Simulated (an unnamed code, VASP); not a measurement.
# LaBRh3 in VASP and in the unnamed code

```
La B Rh
1.0
     4.25600    0.00000    0.00000
     0.00000    4.25600    0.00000
     0.00000    0.00000    4.25600
La B Rh
1 1 3
Cartesian
  0.0000 0.0000 0.0000
  2.1280 2.1280 2.1280
  0.0000 2.1280 2.1280
  2.1280 0.0000 2.1280
  2.1280 2.1280 0.0000
```

Alike in both runs: task electric field gradients; functional PBE; k mesh 7 × 7 × 7; occupations fermi-dirac, width 0.08 eV; no spin polarisation.

```csv
,VASP,unnamed code
version,VASP 6.6.1,unnamed code
potentials or method,"VASP PAW PBE potentials, release 64 (La, B, Rh_pv), cutoff 520 eV","all-electron PAW with datasets made for the crystal, scalar-relativistic"
```

|  | VASP | unnamed code | unnamed code less VASP |
| --- | --- | --- | --- |
| pressure (GPa) | 3.0 | 3.0 | -0.02 |
| Vzz of the field gradient on the site that differs most (V/Å²) | -86.3 | -47.6 | +38.72 |

The unnamed code ran all-electron here, so the differences hold the error of VASP's frozen core and of both bases. The unnamed code warned: «gradients_without_spin_orbit».

The runs have no spin-orbit coupling, so splittings on La are missing.
